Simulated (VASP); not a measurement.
# YbB2 (P6/mmm) in VASP: single point with r2SCAN

Aim: the single point of YbB2 with r2SCAN.

Everything below comes from runs of VASP 6.6.1. Logs are shortened: lines on timing, memory, paths and dates and some standing lists are left out, and cuts for length are marked.

## Step 1: Starting point

It takes space group P6/mmm (No. 191, hexagonal). Conventional cell: a = 3.250 Å, b = 3.250 Å, c = 3.732 Å, α = 90.00°, β = 90.00°, γ = 120.00°. Yb (site symmetry 6/mmm) has 12 B at 2.65 Å as nearest neighbours. Around B (site symmetry -6m2) lie 3 B at 1.88 Å.

## Step 2: Single point, r2SCAN, collinear spin, ferromagnetic start

File INCAR:

```
ADDGRID = False
ALGO = Normal
EDIFF = 1E-6
ENCUT = 400
ISIF = 2
ISMEAR = -1
ISPIN = 2
LASPH = True
LCHARG = False
LMAXMIX = 6
LMIXTAU = True
LORBIT = 11
LREAL = False
LWAVE = False
MAGMOM = 1 0 0
METAGGA = R2SCAN
NBANDS = 26
NELM = 100
PREC = Accurate
SIGMA = 0.15
```

File KPOINTS:

```
k-points
0
Gamma
  10 10 8
```

File POSCAR:

```
YbB2
1.0
    3.2503000000      0.0000000000      0.0000000000
   -1.6251500000      2.8148423699      0.0000000000
    0.0000000000      0.0000000000      3.7315000000
Yb B
1 2
Direct
    0.0000000000      0.0000000000      0.0000000000
    0.6666666667      0.3333333333      0.5000000000
    0.3333333333      0.6666666667      0.5000000000
```

Potentials or basis: VASP PAW PBE potentials, release 64 (Yb, B).

Run with:

```console
> cat potpaw_PBE.64/Yb/POTCAR potpaw_PBE.64/B/POTCAR > POTCAR
> mpirun -np 1 vasp_std > vasp.out
```

OUTCAR:

```text
EDIFF = 1E-6
   ENCUT = 400
   ISIF = 2
   ISMEAR = -1
   ISPIN = 2
   LASPH = True
   LORBIT = 11
   LREAL = False
   METAGGA = R2SCAN
   NELM = 100
   PREC = Accurate

 Found     70 irreducible k-points:

 Following reciprocal coordinates:
            Coordinates               Weight
  0.000000  0.000000  0.000000      1.000000
  0.100000  0.000000  0.000000      6.000000
  0.200000  0.000000  0.000000      6.000000
  0.300000  0.000000  0.000000      6.000000
  0.400000  0.000000  0.000000      6.000000
  0.500000  0.000000  0.000000      3.000000
   k-points           NKPTS =     70   k-points in BZ     NKDIM =     70   number of bands    NBANDS=     26
   number of dos      NEDOS =    301   number of ions     NIONS =      3
   total plane-waves  NPLWV =  13824
   dimension x,y,z NGX =    24 NGY =   24 NGZ =   24
   dimension x,y,z NGXF=    48 NGYF=   48 NGZF=   48
   ions per type =               1   2
   NGX,Y,Z   is equivalent  to a cutoff of  12.28, 12.28, 10.69 a.u.
   NGXF,Y,Z  is equivalent  to a cutoff of  24.55, 24.55, 21.38 a.u.
 SYSTEM =  unknown system
   PREC   = accura    normal or accurate (medium, high low for compatibility)
   ISTART =      0    job   : 0-new  1-cont  2-samecut
   ICHARG =      2    charge: 1-file 2-atom 10-const
   ISPIN  =      2    spin polarized calculation?
   LNONCOLLINEAR =      F non collinear calculations
   LSORBIT =      F    spin-orbit coupling
   LASPH  =      T    aspherical Exc in radial PAW
   ENCUT  =  400.0 eV  29.40 Ry    5.42 a.u.   5.30  5.30  6.09*2*pi/ulx,y,z
   NELM   =    100;   NELMIN=  2; NELMDL= -5     # of ELM steps
   EDIFF  = 0.1E-05   stopping-criterion for ELM
   LREAL  =      F    real-space projection
   EDIFFG = 0.1E-04   stopping-criterion for IOM
   NSW    =      0    number of steps for IOM
   IBRION =     -1    ionic relax: 0-MD 1-quasi-New 2-CG
   NFREE  =      0    steps in history (QN), initial steepest desc. (CG)
   ISIF   =      2    stress and relaxation
   ISYM   =      2    0-nonsym 1-usesym 2-fastsym
   POTIM  = 0.5000    time-step for ionic-motion
   TEBEG  =    0.0;   TEEND  =   0.0 temperature during run
   PSTRESS=    0.0 pullay stress
   NELECT =      30.0000    total number of electrons
   NUPDOWN=      -1.0000    fix difference up-down
   EMIN   =  10.00;   EMAX   =-10.00  energy-range for DOS
   EFERMI =   0.00;   METHOD = LEGACY
   ISMEAR =    -1;   SIGMA  =   0.15  broadening in eV -4-tet -1-fermi 0-gaus
   EFERMI_NEDOS =   21; number of points for ismear=-14 and -15
   IALGO  =     38    algorithm
   IMIX   =      4    mixing-type and parameters
     AMIX     =   0.40;   BMIX     =  1.00
     AMIX_MAG =   1.60;   BMIX_MAG =  1.00
  volume/ion in A,a.u.               =      11.38        76.80
  Fermi-wavevector in a.u.,A,eV,Ry     =   1.568056  2.963196 33.454003  2.458800
  Thomas-Fermi vector in A             =   2.670144
   LORBIT       =     11    0 simple, 1 ext, 2 COOP (PROOUT), +10 PAW based schemes
   METAGGA = R2SCAN    functional components
   LHFCALC =     F    Hartree Fock is set to
   AEXX    =    0.0000 exact exchange contribution
   IVDW    =     0    specifies the selected vdW correction
   LEPSILON=     F    determine dielectric tensor
   LRPA    =     F    only Hartree local field effects (RPA)
 spin polarized calculation
  energy-cutoff  :      400.00
  volume of cell :       34.14
 maximum number of plane-waves:       636
 NGX is ok and might be reduce to    24
   NGX = 11   NGY = 11   NGZ = 13

 number of electron      30.0000004 magnetization       0.0112082

 number of electron      30.0000004 magnetization      -0.4266044

 Free energy of the ion-electron system (eV)
  ---------------------------------------------------
  ext. energy  EPLUGINS =         0.00000000
  ---------------------------------------------------
  free energy    TOTEN  =       -51.83228704 eV

  energy without entropy =      -51.58515413  energy(sigma->0) =      -51.70872059

 E-fermi :   4.1676     XC(G=0): -13.1563

 val. band max:        4.1522594920   @ k =   0.5000   0.0000   0.1250
 cond. band min:       4.2052341486   @ k =   0.0000   0.0000   0.2500
 fundamental gap:      0.0529746567
 Fermi energy:         4.1675963366

 spin component 1

 k-point     1 :       0.0000    0.0000    0.0000
  band No.  band energies     occupation
      1     -48.5033      1.00000
      2     -20.1233      1.00000
      3     -19.7148      1.00000
      4     -19.7147      1.00000
      5      -7.7178      1.00000
      6       2.4607      0.99999
[... 18 lines left out ...]
     25      15.0491      0.00000
     26      21.7749      0.00000

 k-point     2 :       0.1000    0.0000    0.0000
  band No.  band energies     occupation
      1     -48.4971      1.00000
      2     -20.1058      1.00000
      3     -19.8138      1.00000
      4     -19.7355      1.00000
      5      -7.5067      1.00000
      6       2.4118      0.99999
[... 18 lines left out ...]
     25      15.6407      0.00000
     26      22.2721      0.00000

 k-point     3 :       0.2000    0.0000    0.0000
  band No.  band energies     occupation
      1     -48.4806      1.00000
      2     -20.0626      1.00000
      3     -20.0592      1.00000
      4     -19.7891      1.00000
      5      -6.9074      1.00000
      6       1.2353      1.00000
[... 18 lines left out ...]
     25      16.7546      0.00000
     26      23.6194      0.00000

 k-point     4 :       0.3000    0.0000    0.0000
  band No.  band energies     occupation
      1     -48.4602      1.00000
      2     -20.3536      1.00000
      3     -20.0008      1.00000
      4     -19.8543      1.00000
      5      -5.9947      1.00000
      6      -0.3922      1.00000
[... 18 lines left out ...]
     25      17.2155      0.00000
     26      24.1559      0.00000

 k-point     5 :       0.4000    0.0000    0.0000
  band No.  band energies     occupation
      1     -48.4436      1.00000
      2     -20.5773      1.00000
      3     -19.9530      1.00000
      4     -19.9065      1.00000
      5      -4.8391      1.00000
      6      -1.9942      1.00000
[... 18 lines left out ...]
     25      18.8596      0.00000
     26      22.1356      0.00000

 k-point     6 :       0.5000    0.0000    0.0000
  band No.  band energies     occupation
      1     -48.4373      1.00000
      2     -20.6606      1.00000
      3     -19.9346      1.00000
      4     -19.9262      1.00000
      5      -3.4949      1.00000
      6      -3.4887      1.00000
[... 18 lines left out ...]
     25      20.1562      0.00000
     26      20.4589      0.00000

 [... further k-points ...]

 spin component 2

 k-point     1 :       0.0000    0.0000    0.0000
  band No.  band energies     occupation
      1     -48.7261      1.00000
      2     -20.2790      1.00000
      3     -19.8411      1.00000
      4     -19.8411      1.00000
      5      -7.7264      1.00000
      6       2.1310      1.00000
[... 18 lines left out ...]
     25      15.0025      0.00000
     26      21.7442      0.00000

 k-point     2 :       0.1000    0.0000    0.0000
  band No.  band energies     occupation
      1     -48.7200      1.00000
      2     -20.2619      1.00000
      3     -19.9383      1.00000
      4     -19.8616      1.00000
      5      -7.5164      1.00000
      6       2.1142      1.00000
[... 18 lines left out ...]
     25      15.5940      0.00000
     26      22.2409      0.00000

 k-point     3 :       0.2000    0.0000    0.0000
  band No.  band energies     occupation
      1     -48.7039      1.00000
      2     -20.2163      1.00000
      3     -20.1825      1.00000
      4     -19.9143      1.00000
      5      -6.9194      1.00000
      6       1.2113      1.00000
[... 18 lines left out ...]
     25      16.7077      0.00000
     26      23.5867      0.00000

 k-point     4 :       0.3000    0.0000    0.0000
  band No.  band energies     occupation
      1     -48.6840      1.00000
      2     -20.4685      1.00000
      3     -20.1593      1.00000
      4     -19.9786      1.00000
      5      -6.0087      1.00000
      6      -0.4069      1.00000
[... 18 lines left out ...]
     25      17.1722      0.00000
     26      24.1060      0.00000

 k-point     5 :       0.4000    0.0000    0.0000
  band No.  band energies     occupation
      1     -48.6678      1.00000
      2     -20.6887      1.00000
      3     -20.1126      1.00000
      4     -20.0300      1.00000
      5      -4.8541      1.00000
      6      -2.0084      1.00000
[... 18 lines left out ...]
     25      18.8319      0.00000
     26      22.0893      0.00000

 k-point     6 :       0.5000    0.0000    0.0000
  band No.  band energies     occupation
      1     -48.6616      1.00000
      2     -20.7706      1.00000
      3     -20.0946      1.00000
      4     -20.0494      1.00000
      5      -3.5152      1.00000
      6      -3.4983      1.00000
[... 18 lines left out ...]
     25      20.1020      0.00000
     26      20.4399      0.00000

 [... further k-points ...]
[... 5 lines left out ...]
  --------------------------------------------------------------------------------------
  -------------------------------------------------------------------------------------
  Total       -0.0785400     -0.0785400      1.4802486      0.0000000      0.0000000      0.0000000
  in kB       -3.6858742     -3.6858742     69.4679159      0.0000000      0.0000000      0.0000000
  external PRESSURE =      20.6987225 kB  Pullay stress =       0.0000000 kB

 VOLUME and BASIS-vectors are now :
 -----------------------------------------------------------------------------
  energy-cutoff  :      400.00
  volume of cell :       34.14
      direct lattice vectors                 reciprocal lattice vectors
     3.250300000  0.000000000  0.000000000     0.307663908  0.177629840  0.000000000
    -1.625150000  2.814842370  0.000000000     0.000000000  0.355259680  0.000000000
     0.000000000  0.000000000  3.731500000     0.000000000  0.000000000  0.267988744

 POSITION                                       TOTAL-FORCE (eV/Angst)
 -----------------------------------------------------------------------------------
      0.00000      0.00000      0.00000        -0.000000      0.000000      0.000000
      1.62515      0.93828      1.86575         0.000000     -0.000000      0.000000
     -0.00000      1.87656      1.86575        -0.000000      0.000000     -0.000000
 -----------------------------------------------------------------------------------
    total drift:                                0.000000      0.000000      0.000000

  FREE ENERGIE OF THE ION-ELECTRON SYSTEM (eV)
  ---------------------------------------------------
  free  energy   TOTEN  =       -51.8322870404 eV

  energy  without entropy=      -51.5851541325  energy(sigma->0) =      -51.70872059

 total charge

# of ion       s       p       d       f       tot
--------------------------------------------------
    1        2.159   6.127   0.598  13.327  22.211
    2        0.683   1.164   0.000   0.000   1.847
    3        0.683   1.164   0.000   0.000   1.847
--------------------------------------------------
tot          3.526   8.455   0.598  13.327  25.905

 magnetization (x)

# of ion       s       p       d       f       tot
--------------------------------------------------
    1       -0.000   0.007   0.006  -0.429  -0.416
    2       -0.000  -0.003   0.000   0.000  -0.003
    3       -0.000  -0.003   0.000   0.000  -0.003
--------------------------------------------------
tot         -0.000   0.000   0.006  -0.429  -0.423
```

It took 4.9 min on 1 thread of Intel Xeon 6975P-C (Granite Rapids), shared host; peak memory 0.22 GiB.

These settings aren't checked as converged: the numbers below hold their error.

What came out:

```
Free energy                                           : -51.8323 eV
Pressure                                              : 2.1 GPa
Band gap on the k mesh                                : none (metal or under the smearing width)
Net moment                                            : -0.43 μB per cell
Site moments                                          : Yb -0.42; B -0.00 μB
Valence electrons inside the program's atomic spheres : Yb 22.21; B 1.85
```

Caveat: the cutoff is under 1.25 times the usual one of these potentials, so pressure, stress and relaxed cells hold a basis-set (Pulay) error; the PAW data sets were made with another functional, which shifts forces and pressure a little; spin-orbit coupling is left out, which moves the levels of the heavy elements; without U or exact exchange the f levels are misplaced, which can close gaps and shift moments and volumes.

## Step 3: The reference run

An earlier run on the cell as given: functional PBE; potentials or basis VASP PAW PBE potentials, release 64 (Yb, B); cutoff 520 eV; k mesh 9 × 9 × 7; occupations fermi-dirac, width 0.05 eV; collinear spin, ferromagnetic start; starting moments [1.0, 0.0, 0.0] μB.

* Pressure: 2.7 GPa
* Band gap on the k mesh: none (metal or under the smearing width)
* Net moment: 0.00 μB per cell
* Valence electrons inside the program's atomic spheres: Yb 22.37; B 1.83
